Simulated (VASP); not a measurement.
# ScF3 (P4/mmm) in VASP: notebook, part 2 of 2

VASP 6.6.1. The steps go on from the part before.

## Step 3: Single point, r2SCAN (strain -0.025 along x and y, +0.000 along z)

Input file POSCAR:

```
ScF3
1.0
    3.9121387500      0.0000000000      0.0000000000
    0.0000000000      3.9121387500      0.0000000000
    0.0000000000      0.0000000000      4.0124500000
Sc F
1 3
Direct
    0.0000000000      0.0000000000      0.0000000000
    0.5000000000      0.0000000000      0.0000000000
    0.0000000000      0.5000000000      0.0000000000
    0.0000000000      0.0000000000      0.5000000000
```

Input file INCAR.step1:

```
SYSTEM = ScF3
  PREC = Accurate
  ENCUT = 520
  ISMEAR = 0
  SIGMA = 0.05
  LREAL = .False.
  LASPH = .True.
  NELM = 80
  NBANDS = 24
  GGA = PE
  ALGO = Normal
  EDIFF = 1E-4
  LWAVE = .True.
  LCHARG = .False.
```

Input file INCAR.step2:

```
SYSTEM = ScF3
  PREC = Accurate
  ENCUT = 520
  EDIFF = 1E-7
  ISMEAR = 0
  SIGMA = 0.05
  LREAL = .False.
  LASPH = .True.
  NELM = 80
  ALGO = Normal
  ISIF = 2
  LWAVE = .False.
  LCHARG = .False.
  METAGGA = R2SCAN
  LMIXTAU = .True.
  NBANDS = 24
  ISTART = 1
```

Input file KPOINTS:

```
Automatic mesh
0
Gamma
  6 6 6
  0 0 0
```

Potentials or basis: VASP PAW PBE potentials, release 64 (Sc_sv, F).

Launch:

```sh
> cat potpaw_PBE.64/Sc_sv/POTCAR potpaw_PBE.64/F/POTCAR > POTCAR
> cp INCAR.step1 INCAR
> mpirun -np 1 vasp_std > vasp.out
> cp INCAR.step2 INCAR
> mpirun -np 1 vasp_std > vasp.out
```

OUTCAR:

```text
SYSTEM = ScF3
   PREC = Accurate
   ENCUT = 520
   EDIFF = 1E-7
   ISMEAR = 0
   LREAL = .False.
   LASPH = .True.
   NELM = 80
   ISIF = 2
   METAGGA = R2SCAN
   ISTART = 1

 ion  position               nearest neighbor table
   1  0.000  0.000  0.000-   2 1.96   3 1.96   3 1.96   2 1.96   4 2.01   4 2.01
   2  0.500  0.000  0.000-   1 1.96   1 1.96
   3  0.000  0.500  0.000-   1 1.96   1 1.96
   4  0.000  0.000  0.500-   1 2.01   1 2.01

  LATTYP: Found a simple tetragonal cell.
 ALAT       =     3.9121387500
 C/A-ratio  =     1.0256410256

  Lattice vectors:

 A1 = (   3.9121387500,   0.0000000000,   0.0000000000)
 A2 = (   0.0000000000,   3.9121387500,   0.0000000000)
 A3 = (   0.0000000000,   0.0000000000,   4.0124500000)

Analysis of symmetry for initial positions (statically):
=====================================================================
 Subroutine PRICEL returns:
 Original cell was already a primitive cell.

 Routine SETGRP: Setting up the symmetry group for a
 simple tetragonal supercell.

 Subroutine GETGRP returns: Found 16 space group operations
[... 168 lines left out ...]
  energy without entropy =      -37.48375573  energy(sigma->0) =      -37.48375573

 E-fermi :  -3.4766     XC(G=0):  -8.9013

 val. band max:       -3.7960756853   @ k =   0.5000   0.5000   0.5000
 cond. band min:       3.5159581340   @ k =   0.0000   0.0000   0.0000
 fundamental gap:      7.3120338193
 Fermi energy:        -3.4766263718

 k-point     1 :       0.0000    0.0000    0.0000
  band No.  band energies     occupation
      1     -51.0132      2.00000
      2     -28.7904      2.00000
      3     -28.7904      2.00000
      4     -28.7154      2.00000
      5     -25.2216      2.00000
      6     -25.0272      2.00000
[... 637 lines left out ...]
     23       9.8875      0.00000
     24      11.4027      0.00000

 [... further k-points ...]

------------------------ aborting loop because EDIFF is reached ----------------------------------------

  FORCE on cell =-STRESS in cart. coord.  units (eV):
  Direction    XX          YY          ZZ          XY          YZ          ZX
  --------------------------------------------------------------------------------------
  -------------------------------------------------------------------------------------
  Total        4.2304910      4.2304910      1.3027013      0.0000000      0.0000000      0.0000000
  in kB      110.3730965    110.3730965     33.9873488      0.0000000      0.0000000      0.0000000
  external PRESSURE =      84.9111806 kB  Pullay stress =       0.0000000 kB

 VOLUME and BASIS-vectors are now :
 -----------------------------------------------------------------------------
  energy-cutoff  :      520.00
  volume of cell :       61.41
      direct lattice vectors                 reciprocal lattice vectors
     3.912138750  0.000000000  0.000000000     0.255614656  0.000000000  0.000000000
     0.000000000  3.912138750  0.000000000     0.000000000  0.255614656  0.000000000
     0.000000000  0.000000000  4.012450000     0.000000000  0.000000000  0.249224289

 POSITION                                       TOTAL-FORCE (eV/Angst)
 -----------------------------------------------------------------------------------
      0.00000      0.00000      0.00000         0.000000      0.000000      0.000000
      1.95607      0.00000      0.00000         0.000000      0.000000      0.000000
      0.00000      1.95607      0.00000         0.000000      0.000000      0.000000
      0.00000      0.00000      2.00623         0.000000      0.000000      0.000000
 -----------------------------------------------------------------------------------
    total drift:                                0.000000      0.000000      0.000000

  FREE ENERGIE OF THE ION-ELECTRON SYSTEM (eV)
  ---------------------------------------------------
  free  energy   TOTEN  =       -37.4837557281 eV

  energy  without entropy=      -37.4837557281  energy(sigma->0) =      -37.48375573
```

OUTCAR.step1:

```text
SYSTEM = ScF3
   PREC = Accurate
   ENCUT = 520
   ISMEAR = 0
   LREAL = .False.
   LASPH = .True.
   NELM = 80
[... 877 lines left out ...]
      1.95607      0.00000      0.00000         0.000000      0.000000      0.000000
      0.00000      1.95607      0.00000         0.000000      0.000000      0.000000
      0.00000      0.00000      2.00623         0.000000      0.000000      0.000000
 -----------------------------------------------------------------------------------
    total drift:                                0.000000      0.000000      0.000000

  FREE ENERGIE OF THE ION-ELECTRON SYSTEM (eV)
  ---------------------------------------------------
  free  energy   TOTEN  =       -27.3354444832 eV

  energy  without entropy=      -27.3354444832  energy(sigma->0) =      -27.33544448
```

It took 6.2 min on 1 thread of Intel Xeon 8259CL, shared host; peak memory 0.2 GiB.

Results:

```yaml
Free_energy: -37.4838 eV
Pressure: 8.5 GPa
Band_gap_on_the_k_mesh: 7.31 eV (least direct gap 7.78 eV)
```

Caveat: the cell differs from its parent crystal (strain -0.025 along x and y, +0.000 along z); the stress differs along the axes, from 3 to 11 GPa; the PAW data sets were made with another functional, which shifts forces and pressure a little.

## Step 4: Single point, r2SCAN (strain +0.000 along x and y, -0.025 along z)

Input file POSCAR:

```
ScF3
1.0
    4.0124500000      0.0000000000      0.0000000000
    0.0000000000      4.0124500000      0.0000000000
    0.0000000000      0.0000000000      3.9121387500
Sc F
1 3
Direct
    0.0000000000      0.0000000000      0.0000000000
    0.5000000000      0.0000000000      0.0000000000
    0.0000000000      0.5000000000      0.0000000000
    0.0000000000      0.0000000000      0.5000000000
```

Input file INCAR.step1:

```
PREC = Accurate
ENCUT = 520
ISMEAR = 0
SIGMA = 0.05
LREAL = False
LASPH = True
NELM = 80
NBANDS = 24
GGA = PE
ALGO = Normal
EDIFF = 1E-4
LWAVE = True
LCHARG = False
```

Input file INCAR.step2:

```
PREC = Accurate
ENCUT = 520
EDIFF = 1E-7
ISMEAR = 0
SIGMA = 0.05
LREAL = False
LASPH = True
NELM = 80
ALGO = Normal
ISIF = 2
LWAVE = False
LCHARG = True
METAGGA = R2SCAN
LMIXTAU = True
LELF = True
LVHAR = True
NBANDS = 24
ISTART = 1
```

Input file KPOINTS:

```
regular mesh
0
Gamma
  6 6 6
```

Launch:

```sh
> cat potpaw_PBE.64/Sc_sv/POTCAR potpaw_PBE.64/F/POTCAR > POTCAR
> cp INCAR.step1 INCAR
> mpirun -np 1 vasp_std > vasp.out
> cp INCAR.step2 INCAR
> mpirun -np 1 vasp_std > vasp.out
```

It took 6.5 min on 1 thread of Intel Xeon 8259CL, shared host; peak memory 0.2 GiB.

Results (log left out):

| Quantity | Value |
| --- | --- |
| Free energy | -37.5537 eV |
| Pressure | 5.3 GPa |
| Band gap on the k mesh | 7.14 eV (least direct gap 7.68 eV) |

Stress tensor (GPa, compression positive):
```
 2.80  0.00  0.00
 0.00  2.80  0.00
 0.00  0.00 10.23
```

Levels at points of the mesh, in eV from the valence-band top:
| k point | band 12 | band 13 | band 14 | band 15 | band 16 | band 17 | band 18 | band 19 | band 20 | band 21 |
| --- | --- | --- | --- | --- | --- | --- | --- | --- | --- | --- |
| (0.00, 0.00, 0.00) | -0.80 | -0.59 | -0.58 | -0.54 | -0.54 | 7.14 | 7.14 | 7.15 | 8.54 | 8.80 |
| (0.50, 0.00, 0.00) | -1.12 | -1.11 | -0.81 | -0.74 | -0.57 | 7.18 | 8.01 | 8.02 | 8.93 | 10.24 |
| (0.50, 0.50, 0.00) | -1.28 | -1.28 | -1.09 | -1.09 | -0.01 | 8.05 | 8.05 | 8.69 | 9.75 | 11.64 |
| (0.00, 0.00, 0.50) | -1.47 | -1.24 | -0.72 | -0.53 | -0.53 | 7.20 | 8.16 | 8.16 | 8.83 | 10.28 |
| (0.50, 0.00, 0.50) | -1.25 | -1.10 | -0.96 | -0.93 | -0.12 | 8.07 | 8.20 | 8.80 | 9.56 | 11.91 |
| (0.50, 0.50, 0.50) | -2.50 | -2.21 | -0.12 | -0.12 | 0.00 | 8.75 | 8.85 | 8.85 | 11.65 | 12.00 |

Caveat: the cell differs from its parent crystal (strain +0.000 along x and y, -0.025 along z); the stress differs along the axes, from 3 to 10 GPa; the PAW data sets were made with another functional, which shifts forces and pressure a little. A k mesh can miss the band edges.

## Step 5: The runs side by side

```tsv
cell	gap on the mesh (eV)	pressure (GPa)
a = 4.012, b = 4.012, c = 3.812 Å, 4 atoms	7.20	9.1
a = 3.912, b = 3.912, c = 4.012 Å, 4 atoms	7.31	8.5
a = 4.012, b = 4.012, c = 3.912 Å, 4 atoms	7.14	5.3
```

Alike in all rows: task single point; level r2SCAN; potentials or basis VASP PAW PBE potentials, release 64 (Sc_sv, F); no spin polarisation; k mesh 6 × 6 × 6; cutoff (eV) 520; smearing gaussian 0.05 eV.

Caveats: the PAW data sets were made with another functional, which shifts forces and pressure a little; the stress differs along the axes, from 3 to 20 GPa (at least some runs); the stress differs along the axes, from 3 to 11 GPa (at least some runs); the stress differs along the axes, from 3 to 10 GPa (at least some runs).

Total energies depend on the potentials used, so only differences within one code and one set of settings carry meaning.
